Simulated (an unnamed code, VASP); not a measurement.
**Sn8P16O55 (V_O1) in two plane-wave programs**

Wanted: the spread between two codes on one cell, functional and k mesh. The cell is taken from a series of runs on this material, whose earlier steps may have relaxed, scaled, displaced or heated it; both programs get it as it stands.

Program: the unnamed code. Level of theory: plane waves, with VASP 6.6.1 beside it; PBEsol. Results are calculated unless marked as measured.

## (1) Starting point

The cell holds 79 atoms: 8 Sn, 16 P and 55 O. Cell: a = 13.590 Å, b = 10.078 Å, c = 10.063 Å, α = 119.1°, β = 111.6°, γ = 89.7°. It derives from SnP2O7 (SnP2O7 (P-1)). Nearest the centre at fractional (0.580, 0.556, 0.467): P20 at 1.37 Å, Sn1 at 1.89 Å, O67 at 2.48 Å, O79 at 2.49 Å, O71 at 2.52 Å, O52 at 2.82 Å, O44 at 2.90 Å, O70 at 3.01 Å.

Coordinates:

```
Sn P O
1.0
    -4.79406    9.90479    7.97434
     5.13405   -3.74163    7.82333
     5.06851    3.70418   -7.86519
Sn P O
8 16 55
Direct
  0.47705 0.49121 0.24780
  0.47437 0.98673 0.72722
  0.97388 0.48973 0.72847
  0.97167 0.98717 0.22710
  0.02927 0.01440 0.77527
  0.02805 0.51351 0.27202
  0.52584 0.00974 0.27082
  0.52813 0.51265 0.77020
  0.13957 0.20620 0.18529
  0.13999 0.70735 0.68254
  0.64013 0.20542 0.68297
  0.63986 0.70940 0.18087
  0.37814 0.28317 0.35710
  0.38138 0.79527 0.85989
  0.88347 0.29667 0.86224
  0.88268 0.79611 0.36366
  0.12096 0.20711 0.63988
  0.11792 0.70862 0.13794
  0.61728 0.19983 0.13359
  0.61165 0.69150 0.61888
  0.36478 0.29760 0.82426
  0.35783 0.79765 0.31696
  0.86154 0.29361 0.31807
  0.85814 0.79492 0.81580
  0.37259 0.29938 0.21324
  0.37919 0.82626 0.72497
  0.88491 0.32660 0.72807
  0.88444 0.82594 0.22967
  0.37029 0.41537 0.99486
  0.36965 0.92583 0.49100
  0.86615 0.41521 0.48947
  0.86263 0.91242 0.98890
  0.43508 0.15643 0.37163
  0.43868 0.66672 0.86476
  0.94277 0.17121 0.87252
  0.94053 0.66803 0.37062
  0.25545 0.22807 0.32258
  0.25855 0.72940 0.81252
  0.76139 0.23009 0.81143
  0.76028 0.73320 0.31313
  0.06241 0.14886 0.23185
  0.06713 0.65190 0.73653
  0.57288 0.15394 0.74675
  0.56891 0.65465 0.23575
  0.12517 0.36367 0.20193
  0.12493 0.86441 0.69921
  0.62483 0.36124 0.69672
  0.62611 0.86746 0.19680
  0.08179 0.05925 0.46622
  0.08312 0.55923 0.96638
  0.58029 0.04657 0.96462
  0.42364 0.43769 0.52661
  0.41894 0.94279 0.03248
  0.92096 0.44597 0.03424
  0.92190 0.94454 0.53652
  0.37946 0.13842 0.80265
  0.36138 0.63895 0.29559
  0.88121 0.14089 0.31024
  0.87650 0.63808 0.79978
  0.43340 0.35161 0.76231
  0.42920 0.84397 0.25370
  0.93171 0.35148 0.26171
  0.93401 0.85494 0.76798
  0.24351 0.27052 0.69039
  0.23766 0.78755 0.19299
  0.74257 0.25930 0.18430
  0.74072 0.76984 0.68366
  0.06349 0.33610 0.63422
  0.05393 0.82919 0.12410
  0.56471 0.32795 0.12195
  0.55788 0.83010 0.62520
  0.13717 0.08858 0.01419
  0.13481 0.58778 0.51038
  0.63315 0.08309 0.51057
  0.63753 0.59164 0.00948
  0.11761 0.17538 0.77230
  0.11691 0.67638 0.27113
  0.61370 0.17543 0.27126
  0.61499 0.67256 0.76632
```

## (2) VASP: single point, PBEsol, pair 1

With cell and atoms fixed, the geometry can't cause a difference; cores, projectors, grids and the points listed under the comparison can.

Lines of VASP's logs that name or quote its potential files are left out.

INCAR

```
SYSTEM = Sn8P16O55
PREC = Accurate
ENCUT = 520
EDIFF = 1E-06
NELM = 120
ISMEAR = -1
SIGMA = 0.01
LREAL = Auto
ALGO = Normal
GGA = PS
NBANDS = 320
LORBIT = 11
LWAVE = .FALSE.
LCHARG = .FALSE.
ISIF = 2
ISYM = 0
LASPH = .TRUE.
GGA_COMPAT = .FALSE.
EFERMI = MIDGAP
KPAR = 4
```

POSCAR

```
Sn8P16O55
1.0
   -4.7940559592      9.9047918260      7.9743432417
    5.1340544012     -3.7416265943      7.8233299189
    5.0685115527      3.7041807868     -7.8651871090
Sn P O
8 16 55
Direct
    0.4770479135      0.4912090150      0.2477988777
    0.4743714206      0.9867332834      0.7272151729
    0.9738837058      0.4897304496      0.7284720245
    0.9716687584      0.9871705140      0.2271037148
    0.0292726649      0.0143968933      0.7752725115
    0.0280545540      0.5135131910      0.2720178750
    0.5258424220      0.0097398484      0.2708219573
    0.5281332395      0.5126452293      0.7702047054
    0.1395703862      0.2062030587      0.1852879694
    0.1399936048      0.7073527617      0.6825402215
    0.6401320144      0.2054231280      0.6829700757
    0.6398584792      0.7094014583      0.1808690405
    0.3781377761      0.2831694207      0.3571019346
    0.3813785962      0.7952679754      0.8598913288
    0.8834697619      0.2966671136      0.8622369207
    0.8826807020      0.7961117030      0.3636563500
    0.1209649591      0.2071081292      0.6398784082
    0.1179208139      0.7086158742      0.1379390685
    0.6172816580      0.1998348247      0.1335874984
    0.6116540594      0.6915023208      0.6188802976
    0.3647847167      0.2975964112      0.8242613689
    0.3578269617      0.7976546682      0.3169552211
    0.8615441064      0.2936074059      0.3180733218
    0.8581440553      0.7949156644      0.8158020211
    0.3725928280      0.2993772365      0.2132367952
    0.3791908452      0.8262580604      0.7249685264
    0.8849104933      0.3266029208      0.7280669420
    0.8844430051      0.8259424892      0.2296717381
    0.3702882409      0.4153652053      0.9948636849
    0.3696463083      0.9258253214      0.4909959368
    0.8661491408      0.4152093894      0.4894656159
    0.8626275870      0.9124235638      0.9889005678
    0.4350756162      0.1564260542      0.3716308917
    0.4386840889      0.6667217299      0.8647566590
    0.9427728015      0.1712101873      0.8725226812
    0.9405349032      0.6680289086      0.3706198845
    0.2554500365      0.2280668092      0.3225796264
    0.2585489530      0.7293951454      0.8125236541
    0.7613898932      0.2300919502      0.8114324653
    0.7602778302      0.7332001283      0.3131327126
    0.0624146869      0.1488629690      0.2318487750
    0.0671272952      0.6519001380      0.7365312567
    0.5728757189      0.1539363516      0.7467502052
    0.5689103541      0.6546510919      0.2357532143
    0.1251720279      0.3636719824      0.2019324584
    0.1249309898      0.8644114314      0.6992136266
    0.6248316194      0.3612413574      0.6967212181
    0.6261119519      0.8674582978      0.1968047125
    0.0817871978      0.0592459843      0.4662199416
    0.0831230061      0.5592263593      0.9663754422
    0.5802905389      0.0465740083      0.9646210361
    0.4236408413      0.4376869863      0.5266132187
    0.4189384483      0.9427943862      0.0324837426
    0.9209624015      0.4459718647      0.0342440573
    0.9219004455      0.9445377067      0.5365246243
    0.3794570766      0.1384208204      0.8026512122
    0.3613841924      0.6389461082      0.2955871725
    0.8812143497      0.1408871876      0.3102379427
    0.8765007893      0.6380773697      0.7997777440
    0.4334004847      0.3516056162      0.7623139333
    0.4292027585      0.8439748766      0.2537003082
    0.9317125749      0.3514845393      0.2617071742
    0.9340133218      0.8549415941      0.7679803920
    0.2435130207      0.2705170131      0.6903859277
    0.2376589760      0.7875455277      0.1929938230
    0.7425736402      0.2593040093      0.1842958881
    0.7407232476      0.7698434318      0.6836593667
    0.0634872178      0.3360977144      0.6342176583
    0.0539345330      0.8291904894      0.1240976891
    0.5647073824      0.3279535305      0.1219466314
    0.5578820953      0.8301034319      0.6251988416
    0.1371712265      0.0885841643      0.0141925839
    0.1348091501      0.5877756629      0.5103760716
    0.6331525926      0.0830938203      0.5105709783
    0.6375294504      0.5916370619      0.0094818777
    0.1176095785      0.1753804422      0.7723014256
    0.1169117860      0.6763803000      0.2711307682
    0.6136952165      0.1754272416      0.2712638986
    0.6149884721      0.6725575196      0.7663213824
```

KPOINTS

```
Points of the shifted mesh
8
Reciprocal
 0.2500000000  0.2500000000  0.2500000000 1
 0.2500000000  0.2500000000  0.7500000000 1
 0.2500000000  0.7500000000  0.2500000000 1
 0.2500000000  0.7500000000  0.7500000000 1
 0.7500000000  0.2500000000  0.2500000000 1
 0.7500000000  0.2500000000  0.7500000000 1
 0.7500000000  0.7500000000  0.2500000000 1
 0.7500000000  0.7500000000  0.7500000000 1
```

Potentials, in the order of the species: Sn_d, P and O (PBE family, release 64).

The run is started by

```
mpirun -np 8 vasp_std
```

Numbers of over 12 decimals in the logs are rounded to 6 here.

What it wrote:

```text
[banner, memory and clock lines left out]
running    8 mpi-ranks, on    1 nodes
[...]
|                                                                             |
|           W    W    AA    RRRRR   N    N  II  N    N   GGGG   !!!           |
|           W    W   A  A   R    R  NN   N  II  NN   N  G    G  !!!           |
|           W    W  A    A  R    R  N N  N  II  N N  N  G       !!!           |
|           W WW W  AAAAAA  RRRRR   N  N N  II  N  N N  G  GGG   !            |
|           WW  WW  A    A  R   R   N   NN  II  N   NN  G    G                |
|           W    W  A    A  R    R  N    N  II  N    N   GGGG   !!!           |
|                                                                             |
|     For optimal performance we recommend to set                             |
|       NCORE = 2 up to number-of-cores-per-socket                            |
|     NCORE specifies how many cores store one orbital (NPAR=cpu/NCORE).      |
|     This setting can greatly improve the performance of VASP for DFT.       |
[...]
|                                                                             |
|     You enforced a specific xc type in the INCAR file but a different       |
|     [... a line on the potential file left out ...]
|     I HOPE YOU KNOW WHAT YOU ARE DOING!                                     |
|                                                                             |

 LDA part: xc-table for (Slater+PW92), standard interpolation
 POSCAR, INCAR and KPOINTS ok, starting setup
[...]
entering main loop
       N       E                     dE             d eps       ncg     rms          rms(c)
DAV:   1     0.785508925460E+04    0.78551E+04   -0.22521E+05  5120   0.188E+03
DAV:   2     0.709782937755E+03   -0.71453E+04   -0.68112E+04  5688   0.519E+02
DAV:   3    -0.550599428511E+03   -0.12604E+04   -0.12261E+04  5656   0.236E+02
DAV:   4    -0.644495839662E+03   -0.93896E+02   -0.92495E+02  6312   0.692E+01
[...]
DAV:  17    -0.575934362873E+03    0.90642E-05   -0.46684E-05  7408   0.565E-02    0.240E-02
DAV:  18    -0.575934362920E+03   -0.47534E-07   -0.30010E-05  7616   0.180E-02    0.189E-02
DAV:  19    -0.575934363266E+03   -0.34548E-06   -0.65686E-06  5056   0.796E-03
   1 F= -.57593436E+03 E0= -.57593436E+03  d E =0.000000E+00
```

OUTCAR, selected parts (step 2):

```text
  FREE ENERGIE OF THE ION-ELECTRON SYSTEM (eV)
  ---------------------------------------------------
  free  energy   TOTEN  =      -575.9343632655 eV

  energy  without entropy=     -575.9343632655  energy(sigma->0) =     -575.93436327

[... 2 further parts left out ...]
[key lines of the parts left out:]
E-fermi :   2.0972
```

The run ends at a pressure of -1.08 GPa, with forces up to 2.1 eV/Å.

## (3) the unnamed code: single point, PBEsol, pair 1

The unnamed code runs on its default PAW (the set named soft_2) files.

The same cell, functional, mesh and smearing now go to the unnamed code.

input.yaml

```yaml
crystal:
  checkpoint: "../qm1_M1.relax.run"
  host: checkpoint
basis:
  ecutwfc: 420
  xc_grid: 2
hamiltonian:
  xc: pbesol
kpoints:
  mp_grid: { grid: [2, 2, 2], shift: [0.5, 0.5, 0.5] }
scf:
  occupations: { method: fermi_dirac, width: 0.01 }
  max_iter: 60
output:
  forces: true
  eigenvalues: true
  charged_corrections: { defect_position: [0.580037, 0.555857, 0.466618] }
checkpoint:
  read: "../qm1_M1.relax.run"
  write: "../qm1_M1.point_neutral.run"
  compress: false
  write_wavefunctions: false
  write_every: 100000
```

The run is started by

```
dft run input.yaml --threads 4 --pin off --max-ram 15073MiB --backend cpu --events-out ev --progress --plain --runs-dir out
```

What it wrote:

```text
Warning: checkpoint.read: spin treatment differs: saved collinear, current unpolarized; the saved charge density seeds this run and the saved magnetisation is not carried: this deck is unpolarised; the saved density holds an absolute magnetisation of 1.1e0 μB; saved orbitals and DFT+U occupations are not carried; the saved PAW projector densities are carried summed over spin
checkpoint.read: the saved state was converged at a total charge of -1 e, and this run's is 0 e: a saved density that it takes is scaled to its electron count
crystal.checkpoint: the structure is that of <dir>, a `relax` run, at its step 13: its result, under pbesol at a charge of -1 e; 79 atoms read, 0 with a starting moment; this deck's charge is 0 e; crystal.structure_sha256 for this input is
Engine: dft, aarch64-unknown-linux-gnu
Pseudopotentials: kind: paw
Pseudopotential: Sn, paw, valence charge 14, recommended cutoff 420 eV (normal), Sn.paw
Pseudopotential: P, paw, valence charge 5, recommended cutoff 420 eV (normal), P.paw
Pseudopotential: O, paw, valence charge 6, recommended cutoff 420 eV (normal), O.paw
Functional definition: PBEsol
  exchange = pbesol_x
  correlation = pbesol_c
Crystal: 79 atoms, lattice volume = 1093.435 Å³
Basis set: ecut = 420 eV, 21345 PW (Γ), exchange–correlation on 192×144×144 points (8 copies of the dense FFT grid, shifted against one another)
Bands: 340, of which v1, the nominal top of the filled ones, is band 261 counted from 1 (260 counted from 0)
Symmetry: 1 space group operations
Space group: P1 (ITA 1), of the structure as read, at distance tolerance 1.0e-4 Å
k-points: 4 of 8 (time reversal used)
Non-local potential: Sn, projectors of the file, l = 0: 2, l = 1: 2, l = 2: 2, l = 3: 2
Non-local potential: P, projectors of the file, l = 0: 2, l = 1: 2, l = 2: 2
Non-local potential: O, projectors of the file, l = 0: 2, l = 1: 2, l = 2: 1
PAW form: soft (Blöchl's): semilocal exchange-correlation on the pseudo side does not see the compensation charge
PAW frozen core: Sn, regenerated for the run's functional, and the local potential with it (the file was generated under x = pbe(κ = 0.804, μ = 0.219515), c = pbe(β = 0.066725))
PAW frozen core: P, regenerated for the run's functional, and the local potential with it (the file was generated under x = pbe(κ = 0.804, μ = 0.219515), c = pbe(β = 0.066725))
PAW frozen core: O, regenerated for the run's functional, and the local potential with it (the file was generated under x = pbe(κ = 0.804, μ = 0.219515), c = pbe(β = 0.066725))
PAW one-centre angular grid: Sn, 590 points (default); XC on 64 Gauss nodes
PAW one-centre angular grid: P, 110 points (default); XC on 64 Gauss nodes
PAW one-centre angular grid: O, 110 points (default); XC on 64 Gauss nodes
Initial density: read from a saved state, or passed on in memory by an earlier SCF of this step, an earlier step, the calling program or the single point that the run made first
Initial wavefunctions: pseudopotential atomic-orbital guess
Functional: x = pbesol(κ = 0.804, μ = 0.123457), c = pbesol(β = 0.046)
iter 1 solved again at ethr=3.34e-4 eV; its pass at ethr=3.10e-3 eV (dr2=1.74e0 eV) is discarded
SCF iter   1: F=—  HF=-90309.405491 eV  |F-HF|=—  |Δ(HF+E_count)|=         —  Δρ=7.56e-3  dr2=1.74e0  ethr=3.34e-4  ⟨swp⟩=6.0  Hψ=8748  notcnv=0
preconditioner: auto → Resta (q_TF=auto, 2.412 Å⁻¹)  ε∞=3.0  [insulator: Δε(μ)=2.509 eV  Ē_g=18.062 eV  σ=0.010 eV  W_gap=1.00  n_scr=266 (ndim 8)  ℏωp=25.7 eV  f_vac=0.199  D(μ)=0.00/eV (n_scr^D=0)  ε∞_Penn≈3.0]
SCF iter   2: F=—  HF=-90308.898404 eV  |F-HF|=—  |Δ(HF+E_count)|=   5.07e-1  Δρ=3.74e-3  dr2=3.65e-1  ethr=3.34e-4  ⟨swp⟩=7.8  Hψ=3222  notcnv=0
SCF iter   3: F=—  HF=-90308.765421 eV  |F-HF|=—  |Δ(HF+E_count)|=   1.33e-1  Δρ=1.92e-3  dr2=5.23e-2  ethr=7.00e-5  ⟨swp⟩=4.0  Hψ=2098  notcnv=0  defer=284
SCF iter   4: F=—  HF=-90308.750474 eV  |F-HF|=—  |Δ(HF+E_count)|=   1.49e-2  Δρ=8.89e-4  dr2=9.08e-3  ethr=1.00e-5  ⟨swp⟩=3.0  Hψ=1931  notcnv=0  defer=132
automatic band count: iteration 4 solves 302 bands in place of 340: the levels show a gap, and the empty bands left out lie too high to hold charge; the band table lists the bands solved (type scf.n_extra_bands for more)
SCF iter   5: F=—  HF=-90308.748742 eV  |F-HF|=—  |Δ(HF+E_count)|=   1.73e-3  Δρ=4.09e-4  dr2=1.92e-3  ethr=1.74e-6  ⟨swp⟩=3.0  Hψ=2189  notcnv=0  defer=132
SCF iter   6: F=—  HF=-90308.748523 eV  |F-HF|=—  |Δ(HF+E_count)|=   2.19e-4  Δρ=1.32e-4  dr2=2.21e-4  ethr=3.68e-7  ⟨swp⟩=2.2  Hψ=1908  notcnv=0  defer=132
SCF iter   7: F=—  HF=-90308.748586 eV  |F-HF|=—  |Δ(HF+E_count)|=   6.27e-5  Δρ=5.97e-5  dr2=4.11e-5  ethr=4.23e-8  ⟨swp⟩=3.0  Hψ=1973  notcnv=0  defer=132
[...]
k-point 2: bands = [... 257 lower, 2.9513, 2.9759, 2.9828, 3.0224, 5.2237, 7.4750, 7.7320, 7.8224, ... 37 higher]
  k-point 3: bands = [... 257 lower, 2.9202, 2.9464, 2.9712, 3.0071, 5.2053, 7.5706, 7.7476, 7.8833, ... 37 higher]
```

The job ended after 2.3 min (4 threads of Arm Neoverse V2, shared host; peak memory 6 GiB).

In the SCF lines HF is the Harris–Foulkes energy and dr2 the Hartree energy of the density residual, in eV; the loop may stop once dr2 is under the threshold and the program's other checks hold. Hψ counts applications of the Hamiltonian.

## (4) Differences

Known differences besides the potentials themselves: the cutoff is 420 eV in the unnamed code and 520 eV in VASP (PREC = Accurate, projectors in real space); the unnamed code makes its cores anew for this functional, VASP keeps those of its PBE data sets. Total energies have different zeros and are not compared.

Compared:

| quantity | unnamed code | VASP | difference |
| --- | --- | --- | --- |
| gap on the k mesh (eV) | 2.179 | 2.154 | +0.026 |

Forces on 9 of the 79 atoms, those with the largest forces and the largest differences (eV/Å; atoms numbered as in POSCAR):

| atom | unnamed code x, y, z | VASP x, y, z |
| --- | --- | --- |
| P13 | 0.569, 0.415, -1.558 | 0.586, 0.406, -1.613 |
| P19 | -0.592, 1.380, -0.428 | -0.604, 1.413, -0.369 |
| P20 | 1.678, 0.296, 0.618 | 1.628, 0.306, 0.676 |
| P24 | 0.059, 1.405, 0.079 | 0.045, 1.338, 0.104 |
| O25 | 0.219, 0.080, 2.073 | 0.219, 0.079, 2.081 |
| O44 | 0.121, -0.214, -1.730 | 0.106, -0.202, -1.708 |
| O57 | -1.300, 1.323, -0.595 | -1.298, 1.326, -0.591 |
| O67 | -0.675, -1.741, -0.756 | -0.666, -1.692, -0.794 |
| O70 | 1.566, -1.015, 0.005 | 1.576, -1.010, -0.009 |

The forces differ by 23 meV/Å r.m.s., which is 5.1 % of the r.m.s. force of 0.453 eV/Å (both taken over all components). A gap on the mesh is an upper bound, since the band edges may lie between its points.

(Part 1 of 2 ends here.)

[Lines on the potential files, build, host, timing and source positions are cut from VASP's logs without a mark.]

[Logs are printed without paths, hosts, clocks, repeated set-up lines and the standing remarks that a program may print on its own settings, such as how far it seeks lower states.]

[Hosts, paths, dates, database ids (printed as entryN), source tags and the programs' standing remarks are cut or masked in the printed files.]

[VASP runs that did not converge can be left out without a line of their own.]
